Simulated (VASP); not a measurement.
# Na3In (Fm-3m) in VASP: notebook, part 2 of 2

VASP 6.6.1.

## (5) Single point, r2SCAN

This run uses another cell than the first one, of 29.44 Å³/atom, 1.064 times its volume.

Input file POSCAR:

```
Na3In
1.0
    0.0000000000      3.8904600000      3.8904600000
    3.8904600000      0.0000000000      3.8904600000
    3.8904600000      3.8904600000      0.0000000000
Na In
3 1
Direct
    0.2500000000      0.2500000000      0.2500000000
    0.7500000000      0.7500000000      0.7500000000
    0.5000000000      0.5000000000      0.5000000000
    0.0000000000      0.0000000000      0.0000000000
```

Input file INCAR.step1:

```
SYSTEM = Na3In
PREC = Accurate ; ENCUT = 520
ISMEAR = 1 ; SIGMA = 0.01
LREAL = .False. ; LASPH = .True.
NELM = 60 ; NBANDS = 25
GGA = PE ; ALGO = Normal
EDIFF = 1E-4 ; LWAVE = .True.
LCHARG = .False.
```

Input file INCAR.step2:

```
SYSTEM = Na3In
PREC = Accurate ; ENCUT = 520
EDIFF = 1E-6 ; ISMEAR = 1
SIGMA = 0.01 ; LREAL = .False.
LASPH = .True. ; NELM = 60
ALGO = Normal ; ISIF = 2
LWAVE = .False. ; LCHARG = .False.
METAGGA = R2SCAN ; LMIXTAU = .True.
NBANDS = 25 ; ISTART = 1
```

Input file KPOINTS:

```
regular mesh
0
Gamma
  5 5 5
  0 0 0
```

Potentials or basis: VASP PAW PBE potentials, release 64 (Na_pv, In_d).

Launch:

```bash
$ cat potpaw_PBE.64/Na_pv/POTCAR potpaw_PBE.64/In_d/POTCAR > POTCAR
$ cp INCAR.step1 INCAR
$ mpirun -np 1 vasp_std > vasp.out
$ cp INCAR.step2 INCAR
$ mpirun -np 1 vasp_std > vasp.out
```

OUTCAR:

```text
SYSTEM = Na3In
   PREC = Accurate
   ENCUT = 520
   EDIFF = 1E-6
   ISMEAR = 1
   LREAL = .False.
   LASPH = .True.
   NELM = 60
   ISIF = 2
   METAGGA = R2SCAN
   ISTART = 1

 ion  position               nearest neighbor table
   1  0.250  0.250  0.250-   4 3.37   4 3.37   4 3.37   4 3.37
   2  0.750  0.750  0.750-   4 3.37   4 3.37   4 3.37   4 3.37
   3  0.500  0.500  0.500-
   4  0.000  0.000  0.000-   2 3.37   2 3.37   2 3.37   1 3.37   2 3.37   1 3.37   1 3.37   1 3.37

  LATTYP: Found a face centered cubic cell.
 ALAT       =     7.7809200000

  Lattice vectors:

 A1 = (   0.0000000000,   3.8904600000,   3.8904600000)
 A2 = (   3.8904600000,   0.0000000000,   3.8904600000)
 A3 = (   3.8904600000,   3.8904600000,   0.0000000000)

Analysis of symmetry for initial positions (statically):
=====================================================================
 Subroutine PRICEL returns:
 Original cell was already a primitive cell.
[... 155 lines left out ...]
  ---------------------------------------------------
  free energy    TOTEN  =       -33.61723538 eV

  energy without entropy =      -33.61683763  energy(sigma->0) =      -33.61710280

 E-fermi :   1.9424     XC(G=0):  -8.3003

 val. band max:        1.9349791653   @ k =  -0.4000   0.4000   0.0000
 cond. band min:       1.9452908523   @ k =   0.4000   0.2000   0.0000
 fundamental gap:      0.0103116870
 Fermi energy:         1.9423642564

 k-point     1 :       0.0000    0.0000    0.0000
  band No.  band energies     occupation
      1     -23.9008      2.00000
      2     -23.9003      2.00000
      3     -23.9003      2.00000
      4     -23.4455      2.00000
      5     -23.4450      2.00000
      6     -23.4450      2.00000
[... 269 lines left out ...]
     24       8.7284      0.00000
     25      10.2309      0.00000

------------------------ aborting loop because EDIFF is reached ----------------------------------------

  FORCE on cell =-STRESS in cart. coord.  units (eV):
  Direction    XX          YY          ZZ          XY          YZ          ZX
  --------------------------------------------------------------------------------------
  -------------------------------------------------------------------------------------
  Total       -0.0746693     -0.0746693     -0.0746693     -0.0000000      0.0000000      0.0000000
  in kB       -1.0158267     -1.0158267     -1.0158267     -0.0000000      0.0000000      0.0000000
  external PRESSURE =      -1.0158267 kB  Pullay stress =       0.0000000 kB

 VOLUME and BASIS-vectors are now :
 -----------------------------------------------------------------------------
  energy-cutoff  :      520.00
  volume of cell :      117.77
      direct lattice vectors                 reciprocal lattice vectors
     0.000000000  3.890460000  3.890460000    -0.128519507  0.128519507  0.128519507
     3.890460000  0.000000000  3.890460000     0.128519507 -0.128519507  0.128519507
     3.890460000  3.890460000  0.000000000     0.128519507  0.128519507 -0.128519507

 POSITION                                       TOTAL-FORCE (eV/Angst)
 -----------------------------------------------------------------------------------
      1.94523      1.94523      1.94523         0.000000      0.000000     -0.000000
      5.83569      5.83569      5.83569        -0.000000     -0.000000      0.000000
      3.89046      3.89046      3.89046        -0.000000      0.000000     -0.000000
      0.00000      0.00000      0.00000        -0.000000      0.000000     -0.000000
 -----------------------------------------------------------------------------------
    total drift:                               -0.000000     -0.000000      0.000000

  FREE ENERGIE OF THE ION-ELECTRON SYSTEM (eV)
  ---------------------------------------------------
  free  energy   TOTEN  =       -33.6172353820 eV

  energy  without entropy=      -33.6168376335  energy(sigma->0) =      -33.61710280
```

OUTCAR.step1:

```text
SYSTEM = Na3In
   PREC = Accurate
   ENCUT = 520
   ISMEAR = 1
   LREAL = .False.
   LASPH = .True.
[... 492 lines left out ...]
      5.83569      5.83569      5.83569        -0.000000      0.000000     -0.000000
      3.89046      3.89046      3.89046        -0.000000     -0.000000      0.000000
      0.00000      0.00000      0.00000        -0.000000     -0.000000      0.000000
 -----------------------------------------------------------------------------------
    total drift:                               -0.000000     -0.000000      0.000000

  FREE ENERGIE OF THE ION-ELECTRON SYSTEM (eV)
  ---------------------------------------------------
  free  energy   TOTEN  =        -6.7372862285 eV

  energy  without entropy=       -6.7368905390  energy(sigma->0) =       -6.73715433
```

Wall time 4.2 min (1 thread of Intel Xeon 8259CL, shared host); peak memory 0.29 GiB.

What came out:

* Free energy: -33.6172 eV
* Pressure: -0.1 GPa
* Band gap on the k mesh: zero (band 17 reaches 3.21 eV, above the bottom of band 18 at 1.56 eV)

Levels at points of the mesh, in eV from the Fermi level:
```csv
k point,band 14,band 15,band 16,band 17,band 18,band 19
"(0.00, 0.00, 0.00)",-14.68,-6.04,1.27,1.27,1.27,1.90
```

Caveat: the PAW data sets were made with another functional, which shifts forces and pressure a little; spin-orbit coupling is left out, which moves the levels of the heavy elements.

## (6) Overview

| cell | gap on the mesh (eV) | pressure (GPa) |
| --- | --- | --- |
| a = 5.390 Å, angles 60.0°, 4 atoms | none | 0.9 |
| a = 5.428 Å, angles 60.0°, 4 atoms | none | 0.5 |
| a = 5.465 Å, angles 60.0°, 4 atoms | none | 0.2 |
| a = 5.502 Å, angles 60.0°, 4 atoms | none | -0.1 |

Alike in all rows: task single point; level r2SCAN; potentials or basis VASP PAW PBE potentials, release 64 (Na_pv, In_d); no spin polarisation; k mesh 5 × 5 × 5; cutoff (eV) 520; smearing methfessel-paxton 0.01 eV.

Caveats: the PAW data sets were made with another functional, which shifts forces and pressure a little; spin-orbit coupling is left out, which moves the levels of the heavy elements.

Absolute energies hang on the potentials; compare differences alone.
